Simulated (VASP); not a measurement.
## Rb4Te2O5 (a cell with a defect): single point with PBE

Crystal: Rb4Te2O5 (a cell with a defect).

```
Te Rb O
1.0
     0.00000    6.47486    0.00000
     5.61554   -3.23743    0.00000
     0.00000    0.00000   -7.48406
Te Rb O
2 4 5
Direct
  0.30141 0.64561 0.79185
  0.66104 0.34911 0.28731
  0.65401 0.31728 0.78495
  0.31996 0.67656 0.29261
  0.98937 0.99774 0.47101
  0.97216 0.98480 0.97850
  0.11196 0.41567 0.62206
  0.23411 0.88553 0.72774
  0.35104 0.12678 0.19081
  0.87656 0.31576 0.12559
  0.61115 0.75795 0.70289
```

```
Program                : VASP 6.6.1
Task                   : single point
Functional             : PBE
Potentials or basis    : VASP PAW PBE potentials, release 64 (Te, Rb_sv, O)
Cutoff                 : 520 eV
k mesh                 : 3 × 3 × 2
Occupations            : fermi-dirac, width 0.05 eV
Spin                   : no spin polarisation
Dipole correction      : no
Further INCAR settings : ALGO = Fast; EDIFF = 1e-06; NBANDS = 50
```

The pressure is 1.9 GPa. The largest force is 0.217 eV/Å and the band gap on the k mesh is 1.85 eV, indirect (least direct gap 1.90 eV).

Forces on the atoms (eV/Å):
```
Te  -0.016 -0.011 -0.216
Te   0.016 -0.038 -0.022
Rb   0.020 -0.010  0.027
Rb   0.007 -0.001 -0.083
Rb   0.018 -0.027  0.039
Rb  -0.014 -0.017  0.054
O   -0.110  0.073 -0.064
O    0.111 -0.045  0.086
O   -0.055 -0.013  0.054
O    0.012  0.038  0.039
O    0.010  0.052  0.085
```

Stress tensor (GPa, compression positive):
```
 1.47  0.65 -0.65
 0.65  2.47  0.14
-0.65  0.14  1.61
```

Levels at points of the mesh, in eV from the valence-band top:
| k point | band 36 | band 37 | band 38 | band 39 | band 40 | band 41 | band 42 | band 43 |
| --- | --- | --- | --- | --- | --- | --- | --- | --- |
| (0.00, 0.00, 0.00) | -2.24 | -2.15 | -1.95 | -0.08 | 2.14 | 2.29 | 2.63 | 2.72 |
| (0.00, 0.00, 0.50) | -2.23 | -2.12 | -1.87 | -0.06 | 2.14 | 2.27 | 2.41 | 2.79 |

Wall time 7.2 min on 1 thread of Intel(R) Xeon(R) Platinum 8375C CPU @ 2.90GHz (Ice Lake) (shared host), peak memory 0.38 GiB.

Caveat: spin-orbit coupling is left out, which moves the levels of the heavy elements. As with any semilocal functional, this PBE gap is likely too small.
